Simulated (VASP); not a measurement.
# Ti3Hg (Pm-3n) in VASP: further runs

Runs on Ti3Hg. Level: PBE. Tasks: single point.

All numbers are computed with VASP 6.6.1; they aren't measurements. Logs are shortened: lines on timing, memory, paths and dates and some standing lists are left out, and cuts for length are marked.

**1. The crystal as given**

The structure is cubic, space group Pm-3n (No. 223). Conventional cell: a = 5.158 Å, b = 5.158 Å, c = 5.158 Å, α = 90.00°, β = 90.00°, γ = 90.00°. Ti (site symmetry -4m2) has 2 Ti at 2.58 Å and 4 Hg at 2.88 Å as nearest neighbours. Hg (site symmetry m-3) is surrounded by 12 Ti at 2.88 Å.

**2. Single point, PBE**

INCAR

```
SYSTEM = Ti3Hg
PREC = Accurate
ENCUT = 520
EDIFF = 1E-6
ISMEAR = -1
SIGMA = 0.1
LREAL = .FALSE.
LASPH = .TRUE.
NELM = 80
ALGO = Fast
ISIF = 2
LWAVE = .FALSE.
LCHARG = .TRUE.
GGA = PE
LELF = .TRUE.
LVHAR = .TRUE.
NBANDS = 58
```

KPOINTS

```
regular mesh
0
G
  4 4 4
  0 0 0
```

POSCAR

```
Ti3Hg
1.0
    5.1576500000      0.0000000000      0.0000000000
    0.0000000000      5.1576500000      0.0000000000
    0.0000000000      0.0000000000      5.1576500000
Ti Hg
6 2
Direct
    0.2500000000      0.0000000000      0.5000000000
    0.5000000000      0.7500000000      0.0000000000
    0.7500000000      0.0000000000      0.5000000000
    0.5000000000      0.2500000000      0.0000000000
    0.0000000000      0.5000000000      0.7500000000
    0.0000000000      0.5000000000      0.2500000000
    0.0000000000      0.0000000000      0.0000000000
    0.5000000000      0.5000000000      0.5000000000
```

Potentials or basis: VASP PAW PBE potentials, release 64 (Ti_sv, Hg).

On the command line:

```console
cat potpaw_PBE.64/Ti_sv/POTCAR potpaw_PBE.64/Hg/POTCAR > POTCAR
mpirun -np 1 vasp_std > vasp.out
```

OUTCAR:

```text
SYSTEM = Ti3Hg
   PREC = Accurate
   ENCUT = 520
   EDIFF = 1E-6
   ISMEAR = -1
   LREAL = .FALSE.
   LASPH = .TRUE.
   NELM = 80
   ISIF = 2
   GGA = PE

 ion  position               nearest neighbor table
   1  0.250  0.000  0.500-   3 2.58   3 2.58   8 2.88   7 2.88   8 2.88   7 2.88
   2  0.500  0.750  0.000-   4 2.58   4 2.58   8 2.88   8 2.88   7 2.88   7 2.88
   3  0.750  0.000  0.500-   1 2.58   1 2.58   8 2.88   7 2.88   8 2.88   7 2.88
   4  0.500  0.250  0.000-   2 2.58   2 2.58   8 2.88   8 2.88   7 2.88   7 2.88
   5  0.000  0.500  0.750-   6 2.58   6 2.58   8 2.88   7 2.88   7 2.88   8 2.88
   6  0.000  0.500  0.250-   5 2.58   5 2.58   8 2.88   7 2.88   7 2.88   8 2.88
   7  0.000  0.000  0.000-   1 2.88   2 2.88   3 2.88   4 2.88   5 2.88   6 2.88   1 2.88   3 2.88
                             5 2.88   6 2.88   2 2.88   4 2.88
   8  0.500  0.500  0.500-   1 2.88   2 2.88   3 2.88   4 2.88   5 2.88   6 2.88   2 2.88   4 2.88
                             1 2.88   3 2.88   5 2.88   6 2.88

  LATTYP: Found a simple cubic cell.
 ALAT       =     5.1576500000

  Lattice vectors:

 A1 = (   5.1576500000,   0.0000000000,   0.0000000000)
 A2 = (   0.0000000000,   5.1576500000,   0.0000000000)
 A3 = (   0.0000000000,   0.0000000000,   5.1576500000)

Analysis of symmetry for initial positions (statically):
=====================================================================
 Subroutine PRICEL returns:
 Original cell was already a primitive cell.

 Routine SETGRP: Setting up the symmetry group for a
 simple cubic supercell.

 Subroutine GETGRP returns: Found 48 space group operations
 (whereof 24 operations were pure point group operations)
 out of a pool of 48 trial point group operations.

The static configuration has the point symmetry T_h .
 The point group associated with its full space group is O_h .

Analysis of symmetry for dynamics (positions and initial velocities):
=====================================================================
 Subroutine PRICEL returns:
 Original cell was already a primitive cell.

 Routine SETGRP: Setting up the symmetry group for a
 simple cubic supercell.

 Subroutine GETGRP returns: Found 48 space group operations
 (whereof 24 operations were pure point group operations)
 out of a pool of 48 trial point group operations.

The dynamic configuration has the point symmetry T_h .
 The point group associated with its full space group is O_h .

 Subroutine INISYM returns: Found 48 space group operations
 (whereof 24 operations are pure point group operations),
 and found     1 'primitive' translations

----------------------------------------------------------------------------------------

                                     Primitive cell

  volume of cell :     137.2005

  direct lattice vectors                    reciprocal lattice vectors
     5.157650000  0.000000000  0.000000000     0.193886751  0.000000000  0.000000000
     0.000000000  5.157650000  0.000000000     0.000000000  0.193886751  0.000000000
     0.000000000  0.000000000  5.157650000     0.000000000  0.000000000  0.193886751

  length of vectors
     5.157650000  5.157650000  5.157650000     0.193886751  0.193886751  0.193886751

  position of ions in fractional coordinates (direct lattice)
     0.250000000  0.000000000  0.500000000
     0.500000000  0.750000000  0.000000000
     0.750000000  0.000000000  0.500000000
     0.500000000  0.250000000  0.000000000
     0.000000000  0.500000000  0.750000000
     0.000000000  0.500000000  0.250000000
     0.000000000  0.000000000  0.000000000
     0.500000000  0.500000000  0.500000000

  ion indices of the primitive-cell ions
   primitive index   ion index
                 1           1
                 2           2
                 3           3
                 4           4
                 5           5
                 6           6
                 7           7
                 8           8

----------------------------------------------------------------------------------------

 KPOINTS: regular mesh

Automatic generation of k-mesh.
 Grid dimensions read from file:
 generate k-points for:    4    4    4

 Generating k-lattice:

  Cartesian coordinates                     Fractional coordinates (reciprocal lattice)
     0.048471688  0.000000000  0.000000000     0.250000000  0.000000000  0.000000000
     0.000000000  0.048471688  0.000000000     0.000000000  0.250000000  0.000000000
     0.000000000  0.000000000  0.048471688     0.000000000  0.000000000  0.250000000

  Length of vectors
     0.048471688  0.048471688  0.048471688

  Shift w.r.t. Gamma in fractional coordinates (k-lattice)
     0.000000000  0.000000000  0.000000000

 Subroutine IBZKPT returns following result:
 ===========================================

 Found     10 irreducible k-points:

 Following reciprocal coordinates:
            Coordinates               Weight
  0.000000  0.000000  0.000000      1.000000
  0.250000  0.000000  0.000000      6.000000
  0.500000  0.000000  0.000000      3.000000
  0.250000  0.250000  0.000000     12.000000
  0.500000  0.250000  0.000000     12.000000
  0.500000  0.500000  0.000000      3.000000
  0.250000  0.250000  0.250000      8.000000
  0.500000  0.250000  0.250000     12.000000
  0.500000  0.500000  0.250000      6.000000
  0.500000  0.500000  0.500000      1.000000
   k-points           NKPTS =     10   k-points in BZ     NKDIM =     10   number of bands    NBANDS=     58
   number of dos      NEDOS =    301   number of ions     NIONS =      8
   total plane-waves  NPLWV =  64000
   dimension x,y,z NGX =    40 NGY =   40 NGZ =   40
   dimension x,y,z NGXF=    80 NGYF=   80 NGZF=   80
   ions per type =               6   2
   NGX,Y,Z   is equivalent  to a cutoff of  12.89, 12.89, 12.89 a.u.
   NGXF,Y,Z  is equivalent  to a cutoff of  25.79, 25.79, 25.79 a.u.
 SYSTEM =  Ti3Hg
   PREC   = accura    normal or accurate (medium, high low for compatibility)
   ISTART =      0    job   : 0-new  1-cont  2-samecut
   ICHARG =      2    charge: 1-file 2-atom 10-const
   ISPIN  =      1    spin polarized calculation?
   LNONCOLLINEAR =      F non collinear calculations
   LSORBIT =      F    spin-orbit coupling
   LASPH  =      T    aspherical Exc in radial PAW
   ENCUT  =  520.0 eV  38.22 Ry    6.18 a.u.   9.59  9.59  9.59*2*pi/ulx,y,z
   NELM   =     80;   NELMIN=  2; NELMDL= -5     # of ELM steps
   EDIFF  = 0.1E-05   stopping-criterion for ELM
   LREAL  =      F    real-space projection
   EDIFFG = 0.1E-04   stopping-criterion for IOM
   NSW    =      0    number of steps for IOM
   IBRION =     -1    ionic relax: 0-MD 1-quasi-New 2-CG
   NFREE  =      0    steps in history (QN), initial steepest desc. (CG)
   ISIF   =      2    stress and relaxation
   ISYM   =      2    0-nonsym 1-usesym 2-fastsym
   POTIM  = 0.5000    time-step for ionic-motion
   TEBEG  =    0.0;   TEEND  =   0.0 temperature during run
   PSTRESS=    0.0 pullay stress
   NELECT =      96.0000    total number of electrons
   NUPDOWN=      -1.0000    fix difference up-down
   EMIN   =  10.00;   EMAX   =-10.00  energy-range for DOS
   EFERMI =   0.00;   METHOD = LEGACY
   ISMEAR =    -1;   SIGMA  =   0.10  broadening in eV -4-tet -1-fermi 0-gaus
   EFERMI_NEDOS =   21; number of points for ismear=-14 and -15
   IALGO  =     68    algorithm
   IMIX   =      4    mixing-type and parameters
     AMIX     =   0.40;   BMIX     =  1.00
     AMIX_MAG =   1.60;   BMIX_MAG =  1.00
  volume/ion in A,a.u.               =      17.15       115.73
  Fermi-wavevector in a.u.,A,eV,Ry     =   1.453383  2.746495 28.739883  2.112322
  Thomas-Fermi vector in A             =   2.570656
   LORBIT       =      0    0 simple, 1 ext, 2 COOP (PROOUT), +10 PAW based schemes
   GGA     = PE    functional components
   LHFCALC =     F    Hartree Fock is set to
   AEXX    =    0.0000 exact exchange contribution
   IVDW    =     0    specifies the selected vdW correction
   LEPSILON=     F    determine dielectric tensor
   LRPA    =     F    only Hartree local field effects (RPA)
 non-spin polarized calculation
 RMM-DIIS sequential band-by-band and
  energy-cutoff  :      520.00
  volume of cell :      137.20
 maximum number of plane-waves:      3743
 NGX is ok and might be reduce to    40
   NGX = 19   NGY = 19   NGZ = 19

 number of electron      96.0000016 magnetization

 Free energy of the ion-electron system (eV)
  ---------------------------------------------------
  ext. energy  EPLUGINS =         0.00000000
  ---------------------------------------------------
  free energy    TOTEN  =       -48.32433009 eV

  energy without entropy =      -48.06949595  energy(sigma->0) =      -48.19691302

 E-fermi :   7.6346     XC(G=0): -11.8401

 val. band max:        7.6235373248   @ k =   0.5000   0.2500   0.0000
 cond. band min:       7.7748190900   @ k =   0.2500   0.2500   0.2500
 fundamental gap:      0.1512817653
 Fermi energy:         7.6346115903

 k-point     1 :       0.0000    0.0000    0.0000
  band No.  band energies     occupation
      1     -49.0511      2.00000
      2     -49.0060      2.00000
      3     -49.0060      2.00000
      4     -48.8707      2.00000
      5     -48.8707      2.00000
      6     -48.8707      2.00000
[... 50 lines left out ...]
     57       9.8306      0.00000
     58      10.7923      0.00000

 k-point     2 :       0.2500    0.0000    0.0000
  band No.  band energies     occupation
      1     -49.0409      2.00000
      2     -49.0109      2.00000
      3     -48.9901      2.00000
      4     -48.8925      2.00000
      5     -48.8707      2.00000
      6     -48.8707      2.00000
[... 50 lines left out ...]
     57       9.8663      0.00000
     58      10.2102      0.00000
[... 425 lines left out ...]
     57       9.2071      0.00000
     58       9.2160      0.00000

 k-point    10 :       0.5000    0.5000    0.5000
  band No.  band energies     occupation
      1     -48.9465      2.00000
      2     -48.9465      2.00000
      3     -48.9465      2.00000
      4     -48.9465      2.00000
      5     -48.9465      2.00000
      6     -48.9465      2.00000
[... 50 lines left out ...]
     57       9.0274      0.00000
     58       9.0275      0.00000

------------------------ aborting loop because EDIFF is reached ----------------------------------------

  FORCE on cell =-STRESS in cart. coord.  units (eV):
  Direction    XX          YY          ZZ          XY          YZ          ZX
  --------------------------------------------------------------------------------------
  -------------------------------------------------------------------------------------
  Total        2.5509129      2.5509129      2.5509129      0.0000000     -0.0000000      0.0000000
  in kB       29.7886350     29.7886350     29.7886350      0.0000000     -0.0000000      0.0000000
  external PRESSURE =      29.7886350 kB  Pullay stress =       0.0000000 kB

 VOLUME and BASIS-vectors are now :
 -----------------------------------------------------------------------------
  energy-cutoff  :      520.00
  volume of cell :      137.20
      direct lattice vectors                 reciprocal lattice vectors
     5.157650000  0.000000000  0.000000000     0.193886751  0.000000000  0.000000000
     0.000000000  5.157650000  0.000000000     0.000000000  0.193886751  0.000000000
     0.000000000  0.000000000  5.157650000     0.000000000  0.000000000  0.193886751

 POSITION                                       TOTAL-FORCE (eV/Angst)
 -----------------------------------------------------------------------------------
      1.28941      0.00000      2.57883        -0.000000      0.000000      0.000000
      2.57883      3.86824      0.00000         0.000000     -0.000000     -0.000000
      3.86824      0.00000      2.57883         0.000000     -0.000000     -0.000000
      2.57883      1.28941      0.00000        -0.000000      0.000000      0.000000
      0.00000      2.57883      3.86824        -0.000000      0.000000     -0.000000
      0.00000      2.57883      1.28941        -0.000000     -0.000000      0.000000
      0.00000      0.00000      0.00000         0.000000      0.000000      0.000000
      2.57883      2.57883      2.57883         0.000000      0.000000      0.000000
 -----------------------------------------------------------------------------------
    total drift:                               -0.000000     -0.000000      0.000000

  FREE ENERGIE OF THE ION-ELECTRON SYSTEM (eV)
  ---------------------------------------------------
  free  energy   TOTEN  =       -48.3243300911 eV

  energy  without entropy=      -48.0694959476  energy(sigma->0) =      -48.19691302
```

Wall time 2 min (1 thread of Intel Xeon 6975P-C (Granite Rapids), shared host); peak memory 0.27 GiB.

Results:

```
Free energy            : -48.3243 eV
Pressure               : 3.0 GPa
Band gap on the k mesh : none (metal or under the smearing width)
```

Levels at points of the mesh, in eV from the Fermi level:
| k point | band 44 | band 45 | band 46 | band 47 | band 48 | band 49 | band 50 | band 51 | band 52 | band 53 |
| --- | --- | --- | --- | --- | --- | --- | --- | --- | --- | --- |
| (0.00, 0.00, 0.00) | -1.26 | -1.26 | -1.25 | -1.25 | -0.93 | -0.42 | 0.56 | 0.56 | 0.58 | 0.58 |
| (0.50, 0.00, 0.00) | -0.64 | -0.58 | -0.58 | -0.18 | -0.18 | 0.21 | 0.21 | 0.37 | 0.37 | 0.59 |
| (0.50, 0.50, 0.00) | -0.85 | -0.71 | -0.55 | -0.31 | -0.29 | 0.83 | 0.83 | 0.87 | 1.07 | 1.07 |
| (0.50, 0.50, 0.50) | -0.22 | -0.22 | -0.22 | -0.22 | -0.22 | 0.94 | 0.94 | 0.94 | 0.94 | 0.94 |

**3. Single point, PBE**

INCAR

```
PREC = Accurate
ENCUT = 520
EDIFF = 1E-6
ISMEAR = 1
SIGMA = 0.05
LREAL = F
LASPH = T
NELM = 100
ALGO = Normal
ISIF = 2
LWAVE = F
LCHARG = F
GGA = PE
NBANDS = 58
```

KPOINTS

```
Automatic mesh
0
Gamma
  4 4 4
```

POSCAR is that of step 2.

Potentials or basis: VASP PAW PBE potentials, release 64 (Ti_sv, Hg).

On the command line:

```console
cat potpaw_PBE.64/Ti_sv/POTCAR potpaw_PBE.64/Hg/POTCAR > POTCAR
mpirun -np 1 vasp_std > vasp.out
```

It took 42 s on 1 thread of Intel Xeon 6975P-C (Granite Rapids), shared host; peak memory 0.26 GiB.

The run converged. Its results:

```yaml
Free_energy: -48.1922 eV
Pressure: 3.0 GPa
Band_gap_on_the_k_mesh: none (metal or under the smearing width)
```

Levels at points of the mesh, in eV from the Fermi level:
```
           k point  band 46  band 47  band 48  band 49  band 50  band 51
(0.00, 0.00, 0.00)    -1.12    -1.12    -0.80    -0.32     0.67     0.67
(0.50, 0.00, 0.00)    -0.47    -0.07    -0.07     0.31     0.31     0.47
(0.50, 0.50, 0.00)    -0.41    -0.20    -0.19     0.93     0.93     0.98
(0.50, 0.50, 0.50)    -0.11    -0.11    -0.11     1.06     1.06     1.06
```

Spin-orbit coupling is left out, which matters for the levels of Hg.

**4. Single point, PBE**

Edit INCAR of step 3 so:

```diff
@@ -3,4 +3,4 @@
 EDIFF = 1E-6
-ISMEAR = 1
-SIGMA = 0.05
+ISMEAR = -1
+SIGMA = 0.1
 LREAL = F
```

KPOINTS

```
regular mesh
0
Gamma
  4 4 4
```

POSCAR is that of step 3.

On the command line:

```console
cat potpaw_PBE.64/Ti_sv/POTCAR potpaw_PBE.64/Hg/POTCAR > POTCAR
mpirun -np 1 vasp_std > vasp.out
```

Run time: 44 s. Hardware: 1 thread of Intel Xeon 6975P-C (Granite Rapids), shared host; peak memory 0.26 GiB.

Results (log left out):

* Free energy: -48.3243 eV
* Pressure: 3.0 GPa
* Band gap on the k mesh: none (metal or under the smearing width)

Levels at points of the mesh, in eV from the Fermi level:
```tsv
k point	band 45	band 46	band 47	band 48	band 49	band 50	band 51	band 52
(0.00, 0.00, 0.00)	-1.26	-1.25	-1.25	-0.93	-0.42	0.56	0.56	0.58
(0.50, 0.00, 0.00)	-0.58	-0.58	-0.18	-0.18	0.21	0.21	0.37	0.37
(0.50, 0.50, 0.00)	-0.71	-0.55	-0.31	-0.29	0.83	0.83	0.87	1.07
(0.50, 0.50, 0.50)	-0.22	-0.22	-0.22	-0.22	0.94	0.94	0.94	0.94
```
